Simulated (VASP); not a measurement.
# Sn3Bi (Pm-3m) in VASP: notebook

The runs below take Sn3Bi through single point, with PBEsol+D4.

Everything below comes from runs of VASP 6.6.1. Logs are shortened: lines on timing, memory, paths and dates and some standing lists are left out, and cuts for length are marked.

## (1) The structure

Symmetry: Pm-3m, No. 221, cubic system. The conventional cell has a = 4.893 Å, b = 4.893 Å, c = 4.893 Å, α = 90.00°, β = 90.00°, γ = 90.00°. Around Sn (site symmetry 4/mmm) lie 8 Sn at 3.46 Å and 4 Bi at 3.46 Å. Bi (site symmetry m-3m) has 12 Sn at 3.46 Å as nearest neighbours.

The cell comes from a database or a generator and needn't be the stable form of this composition.

## (2) Single point, PBEsol+D4

Contents of INCAR:

```
SYSTEM = Sn3Bi
  PREC = Accurate
  ENCUT = 520
  EDIFF = 1E-7
  ISMEAR = -1
  SIGMA = 0.15
  LREAL = .False.
  LASPH = .True.
  NELM = 100
  ALGO = Normal
  ISIF = 2
  LWAVE = .False.
  LCHARG = .False.
  GGA = PS
  IVDW = 13
  NBANDS = 36
```

Contents of KPOINTS:

```
regular mesh
0
Gamma
  3 3 3
  0 0 0
```

Contents of POSCAR:

```
Sn3Bi
1.0
    4.8927450000      0.0000000000      0.0000000000
    0.0000000000      4.8927450000      0.0000000000
    0.0000000000      0.0000000000      4.8927450000
Sn Bi
3 1
Direct
    0.0000000000      0.5000000000      0.5000000000
    0.5000000000      0.0000000000      0.5000000000
    0.5000000000      0.5000000000      0.0000000000
    0.0000000000      0.0000000000      0.0000000000
```

Potentials or basis: VASP PAW PBE potentials, release 64 (Sn_d, Bi_d).

Command:

```
$ cat potpaw_PBE.64/Sn_d/POTCAR potpaw_PBE.64/Bi_d/POTCAR > POTCAR
$ mpirun -np 1 vasp_std > vasp.out
```

OUTCAR:

```text
SYSTEM = Sn3Bi
   PREC = Accurate
   ENCUT = 520
   EDIFF = 1E-7
   ISMEAR = -1
   LREAL = .False.
   LASPH = .True.
   NELM = 100
   ISIF = 2
   GGA = PS
   IVDW = 13

 ion  position               nearest neighbor table
   1  0.000  0.500  0.500-   2 3.46   3 3.46   4 3.46   3 3.46   4 3.46   2 3.46   4 3.46   4 3.46
                             2 3.46   3 3.46   3 3.46   2 3.46
   2  0.500  0.000  0.500-   1 3.46   3 3.46   4 3.46   3 3.46   4 3.46   1 3.46   3 3.46   3 3.46
                             1 3.46   4 3.46   4 3.46   1 3.46
   3  0.500  0.500  0.000-   1 3.46   2 3.46   4 3.46   1 3.46   2 3.46   2 3.46   4 3.46   2 3.46
                             1 3.46   4 3.46   1 3.46   4 3.46
   4  0.000  0.000  0.000-   1 3.46   2 3.46   3 3.46   1 3.46   2 3.46   1 3.46   3 3.46   1 3.46
                             2 3.46   3 3.46   2 3.46   3 3.46

  LATTYP: Found a simple cubic cell.
 ALAT       =     4.8927450000

  Lattice vectors:

 A1 = (   4.8927450000,   0.0000000000,   0.0000000000)
 A2 = (   0.0000000000,   4.8927450000,   0.0000000000)
 A3 = (   0.0000000000,   0.0000000000,   4.8927450000)

Analysis of symmetry for initial positions (statically):
=====================================================================
 Subroutine PRICEL returns:
 Original cell was already a primitive cell.

 Routine SETGRP: Setting up the symmetry group for a
 simple cubic supercell.

 Subroutine GETGRP returns: Found 48 space group operations
 (whereof 48 operations were pure point group operations)
 out of a pool of 48 trial point group operations.

The static configuration has the point symmetry O_h .

Analysis of symmetry for dynamics (positions and initial velocities):
=====================================================================
 Subroutine PRICEL returns:
 Original cell was already a primitive cell.

 Routine SETGRP: Setting up the symmetry group for a
 simple cubic supercell.

 Subroutine GETGRP returns: Found 48 space group operations
 (whereof 48 operations were pure point group operations)
 out of a pool of 48 trial point group operations.

The dynamic configuration has the point symmetry O_h .

 Subroutine INISYM returns: Found 48 space group operations
 (whereof 48 operations are pure point group operations),
 and found     1 'primitive' translations

----------------------------------------------------------------------------------------

                                     Primitive cell

  volume of cell :     117.1272

  direct lattice vectors                    reciprocal lattice vectors
     4.892745000  0.000000000  0.000000000     0.204384246  0.000000000  0.000000000
     0.000000000  4.892745000  0.000000000     0.000000000  0.204384246  0.000000000
     0.000000000  0.000000000  4.892745000     0.000000000  0.000000000  0.204384246

  length of vectors
     4.892745000  4.892745000  4.892745000     0.204384246  0.204384246  0.204384246

  position of ions in fractional coordinates (direct lattice)
     0.000000000  0.500000000  0.500000000
     0.500000000  0.000000000  0.500000000
     0.500000000  0.500000000  0.000000000
     0.000000000  0.000000000  0.000000000

  ion indices of the primitive-cell ions
   primitive index   ion index
                 1           1
                 2           2
                 3           3
                 4           4

----------------------------------------------------------------------------------------

 KPOINTS: regular mesh

Automatic generation of k-mesh.
 Grid dimensions read from file:
 generate k-points for:    3    3    3

 Generating k-lattice:

  Cartesian coordinates                     Fractional coordinates (reciprocal lattice)
     0.068128082  0.000000000  0.000000000     0.333333333  0.000000000  0.000000000
     0.000000000  0.068128082  0.000000000     0.000000000  0.333333333  0.000000000
     0.000000000  0.000000000  0.068128082     0.000000000  0.000000000  0.333333333

  Length of vectors
     0.068128082  0.068128082  0.068128082

  Shift w.r.t. Gamma in fractional coordinates (k-lattice)
     0.000000000  0.000000000  0.000000000

 Subroutine IBZKPT returns following result:
 ===========================================

 Found      4 irreducible k-points:

 Following reciprocal coordinates:
            Coordinates               Weight
  0.000000  0.000000  0.000000      1.000000
  0.333333  0.000000  0.000000      6.000000
  0.333333  0.333333  0.000000     12.000000
  0.333333  0.333333  0.333333      8.000000
   k-points           NKPTS =      4   k-points in BZ     NKDIM =      4   number of bands    NBANDS=     36
   number of dos      NEDOS =    301   number of ions     NIONS =      4
   total plane-waves  NPLWV =  46656
   dimension x,y,z NGX =    36 NGY =   36 NGZ =   36
   dimension x,y,z NGXF=    72 NGYF=   72 NGZF=   72
   ions per type =               3   1
   NGX,Y,Z   is equivalent  to a cutoff of  12.23, 12.23, 12.23 a.u.
   NGXF,Y,Z  is equivalent  to a cutoff of  24.46, 24.46, 24.46 a.u.
 SYSTEM =  Sn3Bi
   PREC   = accura    normal or accurate (medium, high low for compatibility)
   ISTART =      0    job   : 0-new  1-cont  2-samecut
   ICHARG =      2    charge: 1-file 2-atom 10-const
   ISPIN  =      1    spin polarized calculation?
   LNONCOLLINEAR =      F non collinear calculations
   LSORBIT =      F    spin-orbit coupling
   LASPH  =      T    aspherical Exc in radial PAW
   ENCUT  =  520.0 eV  38.22 Ry    6.18 a.u.   9.10  9.10  9.10*2*pi/ulx,y,z
   NELM   =    100;   NELMIN=  2; NELMDL= -5     # of ELM steps
   EDIFF  = 0.1E-06   stopping-criterion for ELM
   LREAL  =      F    real-space projection
   EDIFFG = 0.1E-05   stopping-criterion for IOM
   NSW    =      0    number of steps for IOM
   IBRION =     -1    ionic relax: 0-MD 1-quasi-New 2-CG
   NFREE  =      0    steps in history (QN), initial steepest desc. (CG)
   ISIF   =      2    stress and relaxation
   ISYM   =      2    0-nonsym 1-usesym 2-fastsym
   POTIM  = 0.5000    time-step for ionic-motion
   TEBEG  =    0.0;   TEEND  =   0.0 temperature during run
   PSTRESS=    0.0 pullay stress
   NELECT =      57.0000    total number of electrons
   NUPDOWN=      -1.0000    fix difference up-down
   EMIN   =  10.00;   EMAX   =-10.00  energy-range for DOS
   EFERMI =   0.00;   METHOD = LEGACY
   ISMEAR =    -1;   SIGMA  =   0.15  broadening in eV -4-tet -1-fermi 0-gaus
   EFERMI_NEDOS =   21; number of points for ismear=-14 and -15
   IALGO  =     38    algorithm
   IMIX   =      4    mixing-type and parameters
     AMIX     =   0.40;   BMIX     =  1.00
     AMIX_MAG =   1.60;   BMIX_MAG =  1.00
  volume/ion in A,a.u.               =      29.28       197.60
  Fermi-wavevector in a.u.,A,eV,Ry     =   1.287698  2.433396 22.560704  1.658165
  Thomas-Fermi vector in A             =   2.419696
   LORBIT       =      0    0 simple, 1 ext, 2 COOP (PROOUT), +10 PAW based schemes
   GGA     = PS    functional components
   LHFCALC =     F    Hartree Fock is set to
   AEXX    =    0.0000 exact exchange contribution
   IVDW    =    13    specifies the selected vdW correction
   LEPSILON=     F    determine dielectric tensor
   LRPA    =     F    only Hartree local field effects (RPA)
 non-spin polarized calculation
  energy-cutoff  :      520.00
  volume of cell :      117.13
 maximum number of plane-waves:      3163
   NGX = 19   NGY = 19   NGZ = 19

 number of electron      56.9999986 magnetization

 Free energy of the ion-electron system (eV)
  ---------------------------------------------------
  ext. energy  EPLUGINS =         0.00000000
  ---------------------------------------------------
  free energy    TOTEN  =       -16.86118051 eV

  energy without entropy =      -16.62692083  energy(sigma->0) =      -16.74405067

 E-fermi :   7.4037     XC(G=0): -10.3006

 val. band max:        7.0987052072   @ k =   0.3333   0.0000   0.0000
 cond. band min:       7.4044235498   @ k =   0.3333   0.3333   0.0000
 fundamental gap:      0.3057183426
 Fermi energy:         7.4037201720

 k-point     1 :       0.0000    0.0000    0.0000
  band No.  band energies     occupation
      1     -15.2503      2.00000
      2     -15.2503      2.00000
      3     -15.2503      2.00000
      4     -15.2463      2.00000
      5     -15.2463      2.00000
      6     -14.0353      2.00000
      7     -14.0353      2.00000
      8     -14.0353      2.00000
      9     -14.0068      2.00000
     10     -14.0017      2.00000
     11     -14.0017      2.00000
     12     -13.9546      2.00000
     13     -13.9546      2.00000
     14     -13.9546      2.00000
     15     -13.9046      2.00000
     16     -13.8959      2.00000
     17     -13.8959      2.00000
     18     -13.8565      2.00000
     19     -13.8565      2.00000
     20     -13.8565      2.00000
     21      -4.5930      2.00000
     22      -0.2137      2.00000
     23       2.3865      2.00000
     24       2.3865      2.00000
     25       3.7468      2.00000
     26       3.7468      2.00000
     27       3.7468      2.00000
     28       8.8247      0.00015
     29       8.8247      0.00015
     30       8.8247      0.00015
     31       9.2605      0.00001
     32       9.2605      0.00001
     33       9.2605      0.00001
     34      12.0627      0.00000
     35      12.5136      0.00000
     36      12.5136      0.00000

 k-point     2 :       0.3333    0.0000    0.0000
  band No.  band energies     occupation
      1     -15.2497      2.00000
      2     -15.2455      2.00000
      3     -15.2455      2.00000
      4     -15.2444      2.00000
      5     -15.2411      2.00000
      6     -14.0313      2.00000
      7     -14.0021      2.00000
      8     -13.9982      2.00000
      9     -13.9982      2.00000
     10     -13.9819      2.00000
     11     -13.9810      2.00000
     12     -13.9592      2.00000
     13     -13.9590      2.00000
     14     -13.9590      2.00000
     15     -13.9244      2.00000
     16     -13.9174      2.00000
     17     -13.9005      2.00000
     18     -13.9005      2.00000
     19     -13.8966      2.00000
     20     -13.8564      2.00000
     21      -4.1247      2.00000
     22      -1.2399      2.00000
     23       1.1508      2.00000
     24       2.5887      2.00000
     25       4.5301      2.00000
     26       4.5301      2.00000
     27       6.8273      1.95802
     28       6.8273      1.95802
     29       7.0987      1.76853
     30       7.5592      0.52371
     31       7.6286      0.36509
     32       9.8400      0.00000
     33       9.8400      0.00000
     34      11.7007      0.00000
     35      12.1071      0.00000
     36      12.1071      0.00000

 k-point     3 :       0.3333    0.3333    0.0000
  band No.  band energies     occupation
      1     -15.2468      2.00000
      2     -15.2455      2.00000
      3     -15.2452      2.00000
      4     -15.2424      2.00000
      5     -15.2383      2.00000
      6     -14.0071      2.00000
      7     -14.0017      2.00000
      8     -13.9948      2.00000
      9     -13.9823      2.00000
     10     -13.9808      2.00000
     11     -13.9729      2.00000
     12     -13.9621      2.00000
     13     -13.9555      2.00000
     14     -13.9501      2.00000
     15     -13.9376      2.00000
     16     -13.9269      2.00000
     17     -13.9082      2.00000
     18     -13.9060      2.00000
     19     -13.8961      2.00000
     20     -13.8920      2.00000
     21      -3.7319      2.00000
     22      -0.9358      2.00000
     23       0.1469      2.00000
     24       1.4141      2.00000
     25       5.1265      2.00000
     26       5.2989      2.00000
     27       6.2684      1.99897
     28       6.2751      1.99892
     29       7.4044      0.99766
     30       7.7990      0.13384
     31       8.6308      0.00056
     32       9.7096      0.00000
     33       9.8085      0.00000
     34      10.0784      0.00000
     35      10.5209      0.00000
     36      13.7433      0.00000

 k-point     4 :       0.3333    0.3333    0.3333
  band No.  band energies     occupation
      1     -15.2471      2.00000
      2     -15.2471      2.00000
      3     -15.2465      2.00000
      4     -15.2394      2.00000
      5     -15.2394      2.00000
      6     -14.0105      2.00000
      7     -14.0068      2.00000
      8     -14.0068      2.00000
      9     -13.9941      2.00000
     10     -13.9778      2.00000
     11     -13.9675      2.00000
     12     -13.9675      2.00000
     13     -13.9519      2.00000
     14     -13.9519      2.00000
     15     -13.9336      2.00000
     16     -13.9123      2.00000
     17     -13.9123      2.00000
     18     -13.8989      2.00000
     19     -13.8989      2.00000
     20     -13.8796      2.00000
     21      -3.4188      2.00000
     22      -0.5377      2.00000
     23       0.7011      2.00000
     24       0.7011      2.00000
     25       3.7523      2.00000
     26       3.7523      2.00000
     27       3.8479      2.00000
     28       5.7193      1.99997
     29       9.0684      0.00003
     30       9.8939      0.00000
     31       9.8939      0.00000
     32      11.0223      0.00000
     33      11.0223      0.00000
     34      11.3587      0.00000
     35      12.8036      0.00000
     36      12.8036      0.00000

------------------------ aborting loop because EDIFF is reached ----------------------------------------

  DFT-D4 for vdW energy calculation

  Edisp (eV):   -1.01744

  FORCE on cell =-STRESS in cart. coord.  units (eV):
  Direction    XX          YY          ZZ          XY          YZ          ZX
  --------------------------------------------------------------------------------------
  -------------------------------------------------------------------------------------
  Total      -2.87147    -2.87147    -2.87147    -0.00000     0.00000     0.00000
  in kB     -39.27869   -39.27869   -39.27869    -0.00000     0.00000     0.00000
  external pressure =      -39.28 kB  Pullay stress =        0.00 kB

 VOLUME and BASIS-vectors are now :
 -----------------------------------------------------------------------------
  energy-cutoff  :      520.00
  volume of cell :      117.13
      direct lattice vectors                 reciprocal lattice vectors
     4.892745000  0.000000000  0.000000000     0.204384246  0.000000000  0.000000000
     0.000000000  4.892745000  0.000000000     0.000000000  0.204384246  0.000000000
     0.000000000  0.000000000  4.892745000     0.000000000  0.000000000  0.204384246

 POSITION                                       TOTAL-FORCE (eV/Angst)
 -----------------------------------------------------------------------------------
      0.00000      2.44637      2.44637         0.000000      0.000000      0.000000
      2.44637      0.00000      2.44637         0.000000      0.000000      0.000000
      2.44637      2.44637      0.00000         0.000000      0.000000      0.000000
      0.00000      0.00000      0.00000         0.000000      0.000000      0.000000
 -----------------------------------------------------------------------------------
    total drift:                                0.000000      0.000000      0.000000

  FREE ENERGIE OF THE ION-ELECTRON SYSTEM (eV)
  ---------------------------------------------------
  free  energy   TOTEN  =       -17.8786190330 eV

  energy  without entropy=      -17.6443593571  energy(sigma->0) =      -17.76148920
```

Run time: 11 s. Hardware: 1 thread of AMD EPYC 9R45 (Zen 5), shared host; peak memory 0.17 GiB.

Results:

```
Free energy                : -17.8786 eV
Pressure                   : -3.9 GPa
Band gap on the k mesh     : none (metal or under the smearing width)
Dispersion energy per atom : -0.254 eV
```

Caveat: the k mesh is coarse (spacing up to 0.43 Å⁻¹), so the values aren't converged; the PAW data sets were made with another functional, which shifts forces and pressure a little; spin-orbit coupling is left out, which moves the levels of the heavy elements; pairwise dispersion overbinds metals, which lowers pressure and volume.

## (3) Single point, PBEsol+D4

Contents of INCAR:

```
SYSTEM = Sn3Bi
  PREC = Accurate
  ENCUT = 520
  EDIFF = 1E-6
  ISMEAR = -1
  SIGMA = 0.15
  LREAL = .FALSE.
  LASPH = .TRUE.
  NELM = 100
  ALGO = Fast
  ISIF = 2
  LWAVE = .FALSE.
  LCHARG = .FALSE.
  GGA = PS
  IVDW = 13
  NBANDS = 36
```

Contents of KPOINTS:

```
regular mesh
0
G
  4 4 4
  0 0 0
```

POSCAR is that of step 2.

Potentials or basis: VASP PAW PBE potentials, release 64 (Sn_d, Bi_d).

Command:

```
$ cat potpaw_PBE.64/Sn_d/POTCAR potpaw_PBE.64/Bi_d/POTCAR > POTCAR
$ mpirun -np 1 vasp_std > vasp.out
```

Wall time 23 s (1 thread of AMD EPYC 9R45 (Zen 5), shared host); peak memory 0.18 GiB.

Results (log left out):

| Property | Result |
| --- | --- |
| Free energy | -17.8907 eV |
| Pressure | -4.4 GPa |
| Band gap on the k mesh | none (metal or under the smearing width) |
| Dispersion energy per atom | -0.254 eV |

Levels at points of the mesh, in eV from the Fermi level:
```csv
k point,band 26,band 27,band 28,band 29,band 30,band 31
"(0.00, 0.00, 0.00)",-3.93,-3.93,1.14,1.14,1.14,1.59
"(0.50, 0.00, 0.00)",-2.43,-1.86,-1.86,-0.80,-0.41,1.90
"(0.50, 0.50, 0.00)",-1.45,-1.45,-1.10,-0.97,-0.18,-0.18
"(0.50, 0.50, 0.50)",-4.93,-4.93,-4.50,4.26,4.26,4.26
```

Caveat: the PAW data sets were made with another functional, which shifts forces and pressure a little; spin-orbit coupling is left out, which moves the levels of the heavy elements; pairwise dispersion overbinds metals, which lowers pressure and volume.
